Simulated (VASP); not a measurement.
# Li2Se: cell size and functional

Aim: relax Li2Se at several levels of theory and compare the cells. The starting structure is a measured crystal structure from the Crystallography Open Database. The first relaxation on each setting starts from this cell expanded by 3 % in volume.

Calculated with VASP 6.6.1; Kohn-Sham DFT with plane waves and PAW; PBEsol, LDA, PBE, PBEsol + D3(BJ), r2SCAN and r2SCAN + rVV10.

**1. The starting structure**

The structure is cubic, space group Fm-3m (No. 225). Conventional cell: a = 6.005 Å, b = 6.005 Å, c = 6.005 Å, α = 90.00°, β = 90.00°, γ = 90.00°. Se has 8 Li at 2.60 Å nearest. Nearest to Li lie 4 Se at 2.60 Å. Farther neighbours and most contacts between anions are not listed.

Structure file:

```
Se Li
1.0
     0.00000    3.00250    3.00250
     3.00250    0.00000    3.00250
     3.00250    3.00250    0.00000
Se Li
1 2
Direct
  0.00000 0.00000 0.00000
  0.75000 0.75000 0.75000
  0.25000 0.25000 0.25000
```

**2. Relaxation with PBEsol**

PBEsol restores the gradient expansion of exchange and is tuned for the cells of solids. This run starts from the cell of an earlier relaxation, which isn't shown; the restart sets up the plane waves anew.

File INCAR:

```
SYSTEM = Li2Se
PREC = Accurate
ENCUT = 650
EDIFF = 1E-06
NELM = 100
ISMEAR = 0
SIGMA = 0.03
LREAL = .FALSE.
ALGO = Normal
GGA = PS
NBANDS = 12
LORBIT = 11
LWAVE = .FALSE.
LCHARG = .FALSE.
KPAR = 4
IBRION = 2
NSW = 50
ISIF = 3
EDIFFG = -0.006
```

File POSCAR:

```
Li2Se
1.0
    0.0000000000      2.9715244763      2.9715244763
    2.9715244763      0.0000000000      2.9715244763
    2.9715244763      2.9715244763      0.0000000000
Se Li
1 2
Direct
    0.0000000000      0.0000000000      0.0000000000
    0.7500000000      0.7500000000      0.7500000000
    0.2500000000      0.2500000000      0.2500000000
```

File KPOINTS:

```
Automatic mesh
0
Gamma
6 6 6
0 0 0
```

PAW data sets: Se and Li_sv (PBE family, release 64).

The run is started by

```bash
$ mpirun -np 4 vasp_std
```

Output:

```text
[banner, memory and clock lines left out]
running    4 mpi-ranks, on    1 nodes
 distrk:  each k-point on    1 cores,    4 groups
 distr:  one band on    1 cores,    1 groups

 POSCAR found type information on POSCAR SeLi
 POSCAR found :  2 types and       3 ions
|                                                                             |
|               ----> ADVICE to this user running VASP <----                  |
|                                                                             |
|     You enforced a specific xc type in the INCAR file but a different       |
|     [... a line on the potential file left out ...]
|     I HOPE YOU KNOW WHAT YOU ARE DOING!                                     |
|                                                                             |

 LDA part: xc-table for (Slater+PW92), standard interpolation
 POSCAR, INCAR and KPOINTS ok, starting setup
 FFT: planning ... GRIDC
 FFT: planning ... GRID_SOFT
 FFT: planning ... GRID
 WAVECAR not read
 entering main loop
       N       E                     dE             d eps       ncg     rms          rms(c)
DAV:   1     0.490806084293E+02    0.49081E+02   -0.64755E+03   384   0.117E+03
DAV:   2    -0.497116333666E+01   -0.54052E+02   -0.51481E+02   460   0.214E+02
DAV:   3    -0.116073278440E+02   -0.66362E+01   -0.66046E+01   688   0.501E+01
DAV:   4    -0.117627660629E+02   -0.15544E+00   -0.15537E+00   532   0.997E+00
DAV:   5    -0.117661036927E+02   -0.33376E-02   -0.33375E-02   564   0.124E+00    0.278E+00
DAV:   6    -0.115822714665E+02    0.18383E+00   -0.23173E-01   444   0.203E+00    0.168E+00
DAV:   7    -0.115567554141E+02    0.25516E-01   -0.11075E-01   524   0.155E+00    0.692E-01
DAV:   8    -0.115599131917E+02   -0.31578E-02   -0.15530E-02   520   0.785E-01    0.241E-01
DAV:   9    -0.115597709598E+02    0.14223E-03   -0.61728E-04   520   0.155E-01    0.129E-01
DAV:  10    -0.115599097901E+02   -0.13883E-03   -0.25286E-04   436   0.971E-02    0.483E-02
DAV:  11    -0.115599115261E+02   -0.17360E-05   -0.20643E-05   556   0.329E-02    0.122E-02
DAV:  12    -0.115599137310E+02   -0.22049E-05   -0.31890E-06   468   0.110E-02    0.595E-03
DAV:  13    -0.115599133473E+02    0.38369E-06   -0.38420E-07   264   0.487E-03
   1 F= -.11559913E+02 E0= -.11559913E+02  d E =-.115599E+02
 curvature:   0.00 expect dE= 0.000E+00 dE for cont linesearch  0.000E+00
 trial: gam= 0.00000 g(F)=  0.248E-48 g(S)=  0.141E-06 ort = 0.000E+00 (trialstep = 0.100E+01)
 search vector abs. value=  0.141E-06
 reached required accuracy - stopping structural energy minimisation
```

Run time: 3.4 s. Hardware: 4 MPI ranks of Intel Xeon 6975P-C (Granite Rapids), shared host; peak memory 0.77 GiB; 12 s of CPU time.

The logs omit lines about the potential files and the build; timing stands in the text.

Parts of OUTCAR (step 2):

```text
ion  position               nearest neighbor table
   1  0.000  0.000  0.000-   2 2.57   2 2.57   2 2.57   3 2.57   3 2.57   3 2.57   3 2.57   2 2.57

  LATTYP: Found a face centered cubic cell.
 ALAT       =     5.9430489526

 Subroutine GETGRP returns: Found 48 space group operations
 (whereof 48 operations were pure point group operations)

The static configuration has the point symmetry O_h .

 Found     16 irreducible k-points:

   k-points           NKPTS =     16   k-points in BZ     NKDIM =     16   number of bands    NBANDS=     12

   dimension x,y,z NGX =    36 NGY =   36 NGZ =   36
   dimension x,y,z NGXF=    72 NGYF=   72 NGZF=   72

   ENCUT  =  650.0 eV  47.77 Ry    6.91 a.u.   8.74  8.74  8.74*2*pi/ulx,y,z

   NELECT =      12.0000    total number of electrons

 k-points in reciprocal lattice and weights: Automatic mesh
   0.00000000  0.00000000  0.00000000       0.005
   0.16666667  0.00000000  0.00000000       0.037
   0.33333333  0.00000000  0.00000000       0.037
   0.50000000  0.00000000  0.00000000       0.019
   0.16666667  0.16666667  0.00000000       0.028
   0.33333333  0.16666667  0.00000000       0.111
   0.50000000  0.16666667  0.00000000       0.111
  -0.33333333  0.16666667  0.00000000       0.111
  -0.16666667  0.16666667  0.00000000       0.056
[...]
-0.33333333  0.33333333  0.16666667       0.111
  -0.33333333  0.50000000  0.16666667       0.056

 average (electrostatic) potential at core
       1 -55.0706       2 -62.1944       3 -62.1944

 E-fermi :   1.2562

 k-point     1 :       0.0000    0.0000    0.0000
  band No.  band energies     occupation
    ...
      2     -42.8480      2.00000
      3     -10.3943      2.00000
      4       1.0980      2.00000
      5       1.0980      2.00000
      6       1.0980      2.00000
      7       4.4699      0.00000
      8       6.6765      0.00000
      9       6.6765      0.00000
     10       6.6765      0.00000
     11      11.7310      0.00000
    ...

 k-point     2 :       0.1667    0.0000    0.0000
  band No.  band energies     occupation
    ...
      2     -42.8500      2.00000
      3     -10.3050      2.00000
      4       0.0202      2.00000
      5       0.9353      2.00000
      6       0.9353      2.00000
      7       5.2146      0.00000
      8       7.0498      0.00000
      9       7.0498      0.00000
     10       7.3546      0.00000
     11      10.2130      0.00000
    ...

 k-point     3 :       0.3333    0.0000    0.0000
  band No.  band energies     occupation
    ...
      2     -42.8550      2.00000
      3     -10.1111      2.00000
      4      -1.3867      2.00000
      5       0.6617      2.00000
      6       0.6617      2.00000
      7       5.9547      0.00000
      8       7.1789      0.00000
      9       7.1789      0.00000
     10       8.5603      0.00000
     11      10.7140      0.00000
    ...

  Total        0.0017069      0.0017069      0.0017069      0.0000000      0.0000000     -0.0000000
  in kB        0.0521136      0.0521136      0.0521136      0.0000000      0.0000000     -0.0000000
  external PRESSURE =       0.0521136 kB  Pullay stress =       0.0000000 kB

  energy-cutoff  :      650.00
  volume of cell :       52.48
      direct lattice vectors                 reciprocal lattice vectors
     0.000000000  2.971524476  2.971524476    -0.168263800  0.168263800  0.168263800
     2.971524476  0.000000000  2.971524476     0.168263800 -0.168263800  0.168263800
     2.971524476  2.971524476  0.000000000     0.168263800  0.168263800 -0.168263800

 POSITION                                       TOTAL-FORCE (eV/Angst)
 -----------------------------------------------------------------------------------
      0.00000      0.00000      0.00000        -0.000000     -0.000000     -0.000000
      4.45729      4.45729      4.45729         0.000000      0.000000      0.000000
      1.48576      1.48576      1.48576        -0.000000     -0.000000     -0.000000
 -----------------------------------------------------------------------------------
    total drift:                                0.000000      0.000000      0.000000

  FREE ENERGIE OF THE ION-ELECTRON SYSTEM (eV)
  ---------------------------------------------------
  free  energy   TOTEN  =       -11.5599133473 eV

  energy  without entropy=      -11.5599133473  energy(sigma->0) =      -11.55991335

 reached required accuracy - stopping structural energy minimisation

 total charge
# of ion       s       p       d       tot
------------------------------------------
    1        1.422   2.502   0.004   3.928
    2        2.021   0.061   0.000   2.082
    3        2.021   0.061   0.000   2.082
--------------------------------------------------
tot          5.463   2.625   0.004   8.092

[... 3 further parts left out ...]
```

CONTCAR:

```
Li2Se
   1.00000000000000
     0.0000000000000000    2.9715244762999999    2.9715244762999999
     2.9715244762999999    0.0000000000000000    2.9715244762999999
     2.9715244762999999    2.9715244762999999    0.0000000000000000
  Se              Li
     1     2
Direct
     0.0000000000000000    0.0000000000000000    0.0000000000000000
     0.7500000000000000    0.7500000000000000    0.7500000000000000
     0.2500000000000000    0.2500000000000000    0.2500000000000000
```

The PAW data sets were made with PBE, which is usual practice but a small mismatch for other functionals. The run keeps the 48 symmetry operations of its start, so it cannot find a distortion of lower symmetry.

With PBEsol the relaxed cell holds 17.492 Å³ an atom, -3.06 % against the measured cell, with a = 5.943 Å.

**3. Relaxation with LDA**

LDA, the lowest rung, knows the local density alone. This run starts from the cell of an earlier relaxation, which isn't shown; the restart sets up the plane waves anew.

INCAR, as its differences from that of step 2:

```diff
@@ -9,3 +9,3 @@
 ALGO = Normal
-GGA = PS
+GGA = CA
 NBANDS = 12
```

File POSCAR:

```
Li2Se
1.0
    0.0000000000      2.9228609584      2.9228609584
    2.9228609584      0.0000000000      2.9228609584
    2.9228609584      2.9228609584      0.0000000000
Se Li
1 2
Direct
    0.0000000000      0.0000000000      0.0000000000
    0.7500000000      0.7500000000      0.7500000000
    0.2500000000      0.2500000000      0.2500000000
```

KPOINTS is that of step 2.

Potentials, in the order of the species: Se and Li_sv (LDA family, release 64).

The run is started by

```bash
$ mpirun -np 4 vasp_std
```

Output:

```text
[banner, memory and clock lines left out]
running    4 mpi-ranks, on    1 nodes
[...]
LDA part: xc-table for (Slater(with rela. corr.)+CA(PZ))
 , standard interpolation
 POSCAR, INCAR and KPOINTS ok, starting setup
[...]
entering main loop
       N       E                     dE             d eps       ncg     rms          rms(c)
DAV:   1     0.431972081138E+02    0.43197E+02   -0.63610E+03   384   0.114E+03
DAV:   2    -0.535800283933E+01   -0.48555E+02   -0.46205E+02   460   0.202E+02
DAV:   3    -0.121802183177E+02   -0.68222E+01   -0.67763E+01   700   0.494E+01
DAV:   4    -0.124048737333E+02   -0.22466E+00   -0.22445E+00   520   0.110E+01
[...]
DAV:  10    -0.121786229026E+02   -0.39973E-04   -0.11111E-04   420   0.658E-02    0.577E-02
DAV:  11    -0.121786219184E+02    0.98414E-06   -0.11253E-05   540   0.252E-02    0.257E-02
DAV:  12    -0.121786216333E+02    0.28513E-06   -0.30723E-06   448   0.998E-03
   1 F= -.12178622E+02 E0= -.12178622E+02  d E =-.121786E+02
[...]
reached required accuracy - stopping structural energy minimisation
```

Run time: 2.6 s. Hardware: 4 MPI ranks; peak memory 0.67 GiB.

Parts of OUTCAR (step 3):

```text
  Total        0.0098145      0.0098145      0.0098145      0.0000000     -0.0000000     -0.0000000
  in kB        0.3148652      0.3148652      0.3148652      0.0000000     -0.0000000     -0.0000000
  external PRESSURE =       0.3148652 kB  Pullay stress =       0.0000000 kB

 POSITION                                       TOTAL-FORCE (eV/Angst)
 -----------------------------------------------------------------------------------
      0.00000      0.00000      0.00000        -0.000000      0.000000     -0.000000
      4.38429      4.38429      4.38429        -0.000000      0.000000     -0.000000
      1.46143      1.46143      1.46143         0.000000     -0.000000      0.000000
 -----------------------------------------------------------------------------------
    total drift:                                0.000000      0.000000      0.000000

  FREE ENERGIE OF THE ION-ELECTRON SYSTEM (eV)
  ---------------------------------------------------
  free  energy   TOTEN  =       -12.1786216333 eV

  energy  without entropy=      -12.1786216333  energy(sigma->0) =      -12.17862163

[... 2 parts as in an earlier step ...]

[... 2 further parts left out ...]
[key lines of the parts left out:]
E-fermi :   1.6850
```

With LDA the relaxed cell holds 16.647 Å³ an atom, -7.75 % against the measured cell, with a = 5.846 Å. That is -4.83 % from PBEsol.

**4. Relaxation with PBE**

PBE, the usual starting point, adds the gradient of the density. This run starts from the cell of an earlier relaxation, which isn't shown; the restart sets up the plane waves anew.

INCAR, as its differences from that of step 3:

```diff
@@ -9,3 +9,3 @@
 ALGO = Normal
-GGA = CA
+GGA = PE
 NBANDS = 12
```

File POSCAR:

```
Li2Se
1.0
    0.0000000000      3.0005460306      3.0005460306
    3.0005460306      0.0000000000      3.0005460306
    3.0005460306      3.0005460306      0.0000000000
Se Li
1 2
Direct
    0.0000000000      0.0000000000      0.0000000000
    0.7500000000      0.7500000000      0.7500000000
    0.2500000000      0.2500000000      0.2500000000
```

KPOINTS is that of step 3.

The projector-augmented-wave data sets are Se and Li_sv (PBE family, release 64).

The run is started by

```bash
$ mpirun -np 4 vasp_std
```

Output:

```text
[banner, memory and clock lines left out]
running    4 mpi-ranks, on    1 nodes
[...]
LDA part: xc-table for (Slater+PW92), standard interpolation
 POSCAR, INCAR and KPOINTS ok, starting setup
[...]
entering main loop
       N       E                     dE             d eps       ncg     rms          rms(c)
DAV:   1     0.470431054962E+02    0.47043E+02   -0.61242E+03   384   0.113E+03
DAV:   2    -0.366654146339E+01   -0.50710E+02   -0.48199E+02   456   0.215E+02
DAV:   3    -0.111634397235E+02   -0.74969E+01   -0.74636E+01   712   0.502E+01
DAV:   4    -0.113099038960E+02   -0.14646E+00   -0.14640E+00   512   0.104E+01
[...]
DAV:  12    -0.111313574784E+02   -0.62892E-05   -0.83296E-06   428   0.174E-02    0.106E-02
DAV:  13    -0.111313558891E+02    0.15893E-05   -0.50325E-07   388   0.558E-03    0.130E-03
DAV:  14    -0.111313557606E+02    0.12854E-06   -0.60276E-08   216   0.213E-03
   1 F= -.11131356E+02 E0= -.11131356E+02  d E =-.111314E+02
[...]
reached required accuracy - stopping structural energy minimisation
```

Run time: 3.8 s. Hardware: 4 MPI ranks; peak memory 0.78 GiB; 13 s of CPU time.

From OUTCAR (step 4):

```text
  Total       -0.0040684     -0.0040684     -0.0040684      0.0000000      0.0000000     -0.0000000
  in kB       -0.1206444     -0.1206444     -0.1206444      0.0000000      0.0000000     -0.0000000
  external PRESSURE =      -0.1206444 kB  Pullay stress =       0.0000000 kB

 POSITION                                       TOTAL-FORCE (eV/Angst)
 -----------------------------------------------------------------------------------
      0.00000      0.00000      0.00000        -0.000000      0.000000     -0.000000
      4.50082      4.50082      4.50082         0.000000      0.000000      0.000000
      1.50027      1.50027      1.50027        -0.000000     -0.000000     -0.000000
 -----------------------------------------------------------------------------------
    total drift:                                0.000000      0.000000      0.000000

  FREE ENERGIE OF THE ION-ELECTRON SYSTEM (eV)
  ---------------------------------------------------
  free  energy   TOTEN  =       -11.1313557606 eV

  energy  without entropy=      -11.1313557606  energy(sigma->0) =      -11.13135576

[... 2 parts as in an earlier step ...]

[... 2 further parts left out ...]
[key lines of the parts left out:]
E-fermi :   1.1444
```

With PBE the relaxed cell holds 18.010 Å³ an atom, -0.20 % against the measured cell, with a = 6.001 Å. That is +2.96 % from PBEsol.

**5. Relaxation with PBEsol + D3(BJ)**

D3 with Becke-Johnson damping keeps a finite attraction at short range. This run starts from the cell of an earlier relaxation, which isn't shown; the restart sets up the plane waves anew.

INCAR, as its differences from that of step 4:

```diff
@@ -9,3 +9,4 @@
 ALGO = Normal
-GGA = PE
+GGA = PS
+IVDW = 12
 NBANDS = 12
```

File POSCAR:

```
Li2Se
1.0
    0.0000000000      2.9105574063      2.9105574063
    2.9105574063      0.0000000000      2.9105574063
    2.9105574063      2.9105574063      0.0000000000
Se Li
1 2
Direct
    0.0000000000      0.0000000000      0.0000000000
    0.7500000000      0.7500000000      0.7500000000
    0.2500000000      0.2500000000      0.2500000000
```

KPOINTS is that of step 4.

The run is started by

```bash
$ mpirun -np 4 vasp_std
```

Output:

```text
[banner, memory and clock lines left out]
running    4 mpi-ranks, on    1 nodes
[...]
[... a notice as in an earlier step ...]

 LDA part: xc-table for (Slater+PW92), standard interpolation
 POSCAR, INCAR and KPOINTS ok, starting setup
[...]
entering main loop
       N       E                     dE             d eps       ncg     rms          rms(c)
DAV:   1     0.489932367084E+02    0.48993E+02   -0.61667E+03   384   0.113E+03
DAV:   2    -0.437353886797E+01   -0.53367E+02   -0.50767E+02   444   0.219E+02
DAV:   3    -0.115945705878E+02   -0.72210E+01   -0.71829E+01   724   0.519E+01
DAV:   4    -0.117328078083E+02   -0.13824E+00   -0.13820E+00   528   0.102E+01
[...]
DAV:  11    -0.115331694266E+02   -0.10882E-05   -0.15030E-05   524   0.292E-02    0.166E-02
DAV:  12    -0.115331711302E+02   -0.17035E-05   -0.32189E-06   456   0.112E-02    0.272E-03
DAV:  13    -0.115331711033E+02    0.26871E-07   -0.32951E-07   252   0.448E-03
   1 F= -.12299614E+02 E0= -.12299614E+02  d E =-.122996E+02
[...]
reached required accuracy - stopping structural energy minimisation
```

Run time: 4 s. Hardware: 4 MPI ranks; peak memory 0.81 GiB.

From OUTCAR (step 5):

```text
 Edisp (eV)   -0.76644

  Total       0.00311     0.00311     0.00311    -0.00000     0.00000    -0.00000
  in kB       0.10114     0.10114     0.10114    -0.00000     0.00000    -0.00000
  external pressure =        0.10 kB  Pullay stress =        0.00 kB

 POSITION                                       TOTAL-FORCE (eV/Angst)
 -----------------------------------------------------------------------------------
      0.00000      0.00000      0.00000        -0.000000     -0.000000      0.000000
      4.36584      4.36584      4.36584        -0.000000     -0.000000     -0.000000
      1.45528      1.45528      1.45528         0.000000      0.000000      0.000000
 -----------------------------------------------------------------------------------
    total drift:                                0.000000      0.000000      0.000000

  FREE ENERGIE OF THE ION-ELECTRON SYSTEM (eV)
  ---------------------------------------------------
  free  energy   TOTEN  =       -12.2996143192 eV

  energy  without entropy=      -12.2996143192  energy(sigma->0) =      -12.29961432

[... 2 parts as in an earlier step ...]

[... 2 further parts left out ...]
[key lines of the parts left out:]
E-fermi :   1.6516
```

With PBEsol + D3(BJ) the relaxed cell holds 16.438 Å³ an atom, -8.91 % against the measured cell, with a = 5.821 Å. That is -6.03 % from PBEsol.

[end of part 1 of 2]

[Lines on the potential files, build, host, timing and source positions are cut from VASP's logs without a mark.]

[Logs are printed without paths, hosts, clocks, repeated set-up lines and the standing remarks that a program may print on its own settings, such as how far it seeks lower states.]

[Hosts, paths, dates, database ids (printed as entryN), source tags and the programs' standing remarks are cut or masked in the printed files.]
